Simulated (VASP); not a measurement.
# Fe3W (Pm-3m) in VASP: single point with PBEsol

Aim: the single point of Fe3W with PBEsol.

Everything below comes from runs of VASP 6.6.1. Logs are shortened: lines on timing, memory, paths and dates and some standing lists are left out, and cuts for length are marked.

### 1 The cell of the first run

It takes space group Pm-3m (No. 221, cubic). Conventional cell: a = 3.634 Å, b = 3.634 Å, c = 3.634 Å, α = 90.00°, β = 90.00°, γ = 90.00°. Within 3.4 Å of Fe (site symmetry 4/mmm) lie 8 Fe at 2.57 Å and 4 W at 2.57 Å. W (site symmetry m-3m) has 12 Fe at 2.57 Å within 3.4 Å.

### 2 Single point, PBEsol, collinear spin

INCAR reads:

```
PREC = Accurate ; ENCUT = 520
EDIFF = 1E-6 ; ISMEAR = -1
SIGMA = 0.05 ; LREAL = False
LASPH = True ; NELM = 150
ALGO = Normal ; ISIF = 2
LWAVE = False ; LCHARG = True
ISPIN = 2 ; MAGMOM = 0.253 0.253 0.253 -0.079
LORBIT = 11 ; NUPDOWN = 0.68
LMAXMIX = 4 ; GGA = PS
LELF = True ; LVHAR = True
NBANDS = 31
```

KPOINTS reads:

```
Automatic mesh
0
Gamma
  8 8 8
```

POSCAR reads:

```
Fe3W
1.0
    3.6335815567      0.0000000000      0.0000000000
    0.0000000000      3.6335815567      0.0000000000
    0.0000000000      0.0000000000      3.6335815567
Fe W
3 1
Direct
    0.0000000000      0.5000000000      0.5000000000
    0.5000000000      0.0000000000      0.5000000000
    0.5000000000      0.5000000000      0.0000000000
    0.0000000000      0.0000000000      0.0000000000
```

Potentials or basis: VASP PAW PBE potentials, release 64 (Fe, W_sv).

On the command line:

```sh
$ cat potpaw_PBE.64/Fe/POTCAR potpaw_PBE.64/W_sv/POTCAR > POTCAR
$ mpirun -np 1 vasp_std > vasp.out
```

OUTCAR:

```text
PREC = Accurate
   ENCUT = 520
   EDIFF = 1E-6
   ISMEAR = -1
   LREAL = False
   LASPH = True
   NELM = 150
   ISIF = 2
   ISPIN = 2
   LORBIT = 11
   NUPDOWN = 0.68
   GGA = PS

 ion  position               nearest neighbor table
   1  0.000  0.500  0.500-   2 2.57   3 2.57   4 2.57   3 2.57   4 2.57   2 2.57   4 2.57   4 2.57
                             2 2.57   3 2.57   3 2.57   2 2.57
   2  0.500  0.000  0.500-   1 2.57   3 2.57   4 2.57   3 2.57   4 2.57   1 2.57   3 2.57   3 2.57
                             1 2.57   4 2.57   4 2.57   1 2.57
   3  0.500  0.500  0.000-   1 2.57   2 2.57   4 2.57   1 2.57   2 2.57   2 2.57   4 2.57   2 2.57
                             1 2.57   4 2.57   1 2.57   4 2.57
   4  0.000  0.000  0.000-   1 2.57   2 2.57   3 2.57   1 2.57   2 2.57   1 2.57   3 2.57   1 2.57
                             2 2.57   3 2.57   2 2.57   3 2.57

  LATTYP: Found a simple cubic cell.
 ALAT       =     3.6335815567

  Lattice vectors:

 A1 = (   3.6335815567,   0.0000000000,   0.0000000000)
 A2 = (   0.0000000000,   3.6335815567,   0.0000000000)
 A3 = (   0.0000000000,   0.0000000000,   3.6335815567)

Analysis of symmetry for initial positions (statically):
=====================================================================
 Subroutine PRICEL returns:
 Original cell was already a primitive cell.

 Routine SETGRP: Setting up the symmetry group for a
 simple cubic supercell.

 Subroutine GETGRP returns: Found 48 space group operations
 (whereof 48 operations were pure point group operations)
 out of a pool of 48 trial point group operations.

The static configuration has the point symmetry O_h .

Analysis of symmetry for dynamics (positions and initial velocities):
=====================================================================
 Subroutine PRICEL returns:
 Original cell was already a primitive cell.

 Routine SETGRP: Setting up the symmetry group for a
 simple cubic supercell.

 Subroutine GETGRP returns: Found 48 space group operations
 (whereof 48 operations were pure point group operations)
 out of a pool of 48 trial point group operations.

The dynamic configuration has the point symmetry O_h .

Analysis of structural, dynamic, and magnetic symmetry:
=====================================================================
 Subroutine PRICEL returns:
 Original cell was already a primitive cell.

 Routine SETGRP: Setting up the symmetry group for a
 simple cubic supercell.

 Subroutine GETGRP returns: Found 48 space group operations
 (whereof 48 operations were pure point group operations)
 out of a pool of 48 trial point group operations.

The overall configuration has the point symmetry O_h .

 Subroutine INISYM returns: Found 48 space group operations
 (whereof 48 operations are pure point group operations),
 and found     1 'primitive' translations

----------------------------------------------------------------------------------------

                                     Primitive cell

  volume of cell :      47.9739

  direct lattice vectors                    reciprocal lattice vectors
     3.633581557  0.000000000  0.000000000     0.275210556  0.000000000  0.000000000
     0.000000000  3.633581557  0.000000000     0.000000000  0.275210556  0.000000000
     0.000000000  0.000000000  3.633581557     0.000000000  0.000000000  0.275210556

  length of vectors
     3.633581557  3.633581557  3.633581557     0.275210556  0.275210556  0.275210556

  position of ions in fractional coordinates (direct lattice)
     0.000000000  0.500000000  0.500000000
     0.500000000  0.000000000  0.500000000
     0.500000000  0.500000000  0.000000000
     0.000000000  0.000000000  0.000000000

  ion indices of the primitive-cell ions
   primitive index   ion index
                 1           1
                 2           2
                 3           3
                 4           4

----------------------------------------------------------------------------------------

 KPOINTS: Automatic mesh

Automatic generation of k-mesh.
 Grid dimensions read from file:
 generate k-points for:    8    8    8

 Generating k-lattice:

  Cartesian coordinates                     Fractional coordinates (reciprocal lattice)
     0.034401319  0.000000000  0.000000000     0.125000000  0.000000000  0.000000000
     0.000000000  0.034401319  0.000000000     0.000000000  0.125000000  0.000000000
     0.000000000  0.000000000  0.034401319     0.000000000  0.000000000  0.125000000

  Length of vectors
     0.034401319  0.034401319  0.034401319

  Shift w.r.t. Gamma in fractional coordinates (k-lattice)
     0.000000000  0.000000000  0.000000000

 Subroutine IBZKPT returns following result:
 ===========================================

 Found     35 irreducible k-points:

 Following reciprocal coordinates:
            Coordinates               Weight
  0.000000  0.000000  0.000000      1.000000
  0.125000  0.000000  0.000000      6.000000
  0.250000  0.000000  0.000000      6.000000
  0.375000  0.000000  0.000000      6.000000
  0.500000  0.000000  0.000000      3.000000
  0.125000  0.125000  0.000000     12.000000
[... 16 lines left out ...]
  0.375000  0.375000  0.125000     24.000000
  0.500000  0.375000  0.125000     24.000000
 [... further k-points ...]
   k-points           NKPTS =     35   k-points in BZ     NKDIM =     35   number of bands    NBANDS=     31
   number of dos      NEDOS =    301   number of ions     NIONS =      4
   total plane-waves  NPLWV =  21952
   dimension x,y,z NGX =    28 NGY =   28 NGZ =   28
   dimension x,y,z NGXF=    56 NGYF=   56 NGZF=   56
   ions per type =               3   1
   NGX,Y,Z   is equivalent  to a cutoff of  12.81, 12.81, 12.81 a.u.
   NGXF,Y,Z  is equivalent  to a cutoff of  25.62, 25.62, 25.62 a.u.
 SYSTEM =  unknown system
   PREC   = accura    normal or accurate (medium, high low for compatibility)
   ISTART =      0    job   : 0-new  1-cont  2-samecut
   ICHARG =      2    charge: 1-file 2-atom 10-const
   ISPIN  =      2    spin polarized calculation?
   LNONCOLLINEAR =      F non collinear calculations
   LSORBIT =      F    spin-orbit coupling
   LASPH  =      T    aspherical Exc in radial PAW
   ENCUT  =  520.0 eV  38.22 Ry    6.18 a.u.   6.76  6.76  6.76*2*pi/ulx,y,z
   NELM   =    150;   NELMIN=  2; NELMDL= -5     # of ELM steps
   EDIFF  = 0.1E-05   stopping-criterion for ELM
   LREAL  =      F    real-space projection
   EDIFFG = 0.1E-04   stopping-criterion for IOM
   NSW    =      0    number of steps for IOM
   IBRION =     -1    ionic relax: 0-MD 1-quasi-New 2-CG
   NFREE  =      0    steps in history (QN), initial steepest desc. (CG)
   ISIF   =      2    stress and relaxation
   ISYM   =      2    0-nonsym 1-usesym 2-fastsym
   POTIM  = 0.5000    time-step for ionic-motion
   TEBEG  =    0.0;   TEEND  =   0.0 temperature during run
   PSTRESS=    0.0 pullay stress
   NELECT =      38.0000    total number of electrons
   NUPDOWN=       0.6800    fix difference up-down
   EMIN   =  10.00;   EMAX   =-10.00  energy-range for DOS
   EFERMI =   0.00;   METHOD = LEGACY
   ISMEAR =    -1;   SIGMA  =   0.05  broadening in eV -4-tet -1-fermi 0-gaus
   EFERMI_NEDOS =   21; number of points for ismear=-14 and -15
   IALGO  =     38    algorithm
   IMIX   =      4    mixing-type and parameters
     AMIX     =   0.40;   BMIX     =  1.00
     AMIX_MAG =   1.60;   BMIX_MAG =  1.00
  volume/ion in A,a.u.               =      11.99        80.94
  Fermi-wavevector in a.u.,A,eV,Ry     =   1.514727  2.862420 31.217190  2.294399
  Thomas-Fermi vector in A             =   2.624346
   LORBIT       =     11    0 simple, 1 ext, 2 COOP (PROOUT), +10 PAW based schemes
   GGA     = PS    functional components
   LHFCALC =     F    Hartree Fock is set to
   AEXX    =    0.0000 exact exchange contribution
   IVDW    =     0    specifies the selected vdW correction
   LEPSILON=     F    determine dielectric tensor
   LRPA    =     F    only Hartree local field effects (RPA)
 spin polarized calculation
  energy-cutoff  :      520.00
  volume of cell :       47.97
 maximum number of plane-waves:      1328
 NGX is ok and might be reduce to    28
   NGX = 13   NGY = 13   NGZ = 13

 number of electron      37.9999990 magnetization       0.6799998

 Free energy of the ion-electron system (eV)
  ---------------------------------------------------
  ext. energy  EPLUGINS =         0.00000000
  ---------------------------------------------------
  free energy    TOTEN  =       -40.42537640 eV

  energy without entropy =      -40.37540961  energy(sigma->0) =      -40.40039300

 E-fermi :   7.6494     XC(G=0): -13.6865

 val. band max:        7.6482447302   @ k =   0.5000   0.1250   0.0000
 cond. band min:       7.5623416460   @ k =   0.2500   0.1250   0.1250
 fundamental gap:     -0.0859030842
 Fermi energy:         7.5580124213

 spin component 1

 k-point     1 :       0.0000    0.0000    0.0000
  band No.  band energies     occupation
      1     -66.2744      1.00000
      2     -30.4569      1.00000
      3     -30.4569      1.00000
      4     -30.4569      1.00000
      5      -1.1343      1.00000
      6       2.2772      1.00000
[... 805 lines left out ...]
     30      18.6608      0.00000
     31      19.8185      0.00000

 [... further k-points ...]

 spin component 2

 k-point     1 :       0.0000    0.0000    0.0000
  band No.  band energies     occupation
      1     -66.3189      1.00000
      2     -30.5160      1.00000
      3     -30.5160      1.00000
      4     -30.5160      1.00000
      5      -1.1261      1.00000
      6       2.3549      1.00000
[... 805 lines left out ...]
     30      18.7103      0.00000
     31      19.8935      0.00000

 [... further k-points ...]

------------------------ aborting loop because EDIFF is reached ----------------------------------------

  FORCE on cell =-STRESS in cart. coord.  units (eV):
  Direction    XX          YY          ZZ          XY          YZ          ZX
  --------------------------------------------------------------------------------------
  -------------------------------------------------------------------------------------
  Total       -4.8145561     -4.8145561     -4.8145561      0.0000000      0.0000000     -0.0000000
  in kB     -160.7911320   -160.7911320   -160.7911320      0.0000000      0.0000000     -0.0000000
  external PRESSURE =    -160.7911320 kB  Pullay stress =       0.0000000 kB

 VOLUME and BASIS-vectors are now :
 -----------------------------------------------------------------------------
  energy-cutoff  :      520.00
  volume of cell :       47.97
      direct lattice vectors                 reciprocal lattice vectors
     3.633581557  0.000000000  0.000000000     0.275210556  0.000000000  0.000000000
     0.000000000  3.633581557  0.000000000     0.000000000  0.275210556  0.000000000
     0.000000000  0.000000000  3.633581557     0.000000000  0.000000000  0.275210556

 POSITION                                       TOTAL-FORCE (eV/Angst)
 -----------------------------------------------------------------------------------
      0.00000      1.81679      1.81679         0.000000      0.000000      0.000000
      1.81679      0.00000      1.81679         0.000000      0.000000      0.000000
      1.81679      1.81679      0.00000         0.000000      0.000000      0.000000
      0.00000      0.00000      0.00000         0.000000      0.000000      0.000000
 -----------------------------------------------------------------------------------
    total drift:                                0.000000      0.000000      0.000000

  FREE ENERGIE OF THE ION-ELECTRON SYSTEM (eV)
  ---------------------------------------------------
  free  energy   TOTEN  =       -40.4253763986 eV

  energy  without entropy=      -40.3754096108  energy(sigma->0) =      -40.40039300

 total charge

# of ion       s       p       d       tot
------------------------------------------
    1        0.508   0.590   6.331   7.430
    2        0.508   0.590   6.331   7.430
    3        0.508   0.590   6.331   7.430
    4        2.445   6.325   3.291  12.061
--------------------------------------------------
tot          3.970   8.096  22.285  34.351

 magnetization (x)

# of ion       s       p       d       tot
------------------------------------------
    1       -0.000  -0.002   0.265   0.263
    2       -0.000  -0.002   0.265   0.263
    3       -0.000  -0.002   0.265   0.263
    4       -0.004  -0.007  -0.094  -0.105
--------------------------------------------------
tot         -0.004  -0.015   0.702   0.683
```

Run time: 46 s. Hardware: 1 thread of AMD EPYC 9R45 (Zen 5), shared host; peak memory 0.19 GiB.

What came out:

```
Free energy                                           : -40.4254 eV
Pressure                                              : -16.1 GPa
Net moment                                            : 0.68 μB per cell
Site moments                                          : Fe +0.26; W -0.10 μB
Valence electrons inside the program's atomic spheres : Fe 7.43; W 12.06
```

Caveat: the cell stands under tension; the PAW data sets were made with another functional, which shifts forces and pressure a little; spin-orbit coupling is left out, which moves the levels of the heavy elements; the total moment is fixed, so each spin has its own Fermi level and the state may be an excited one.
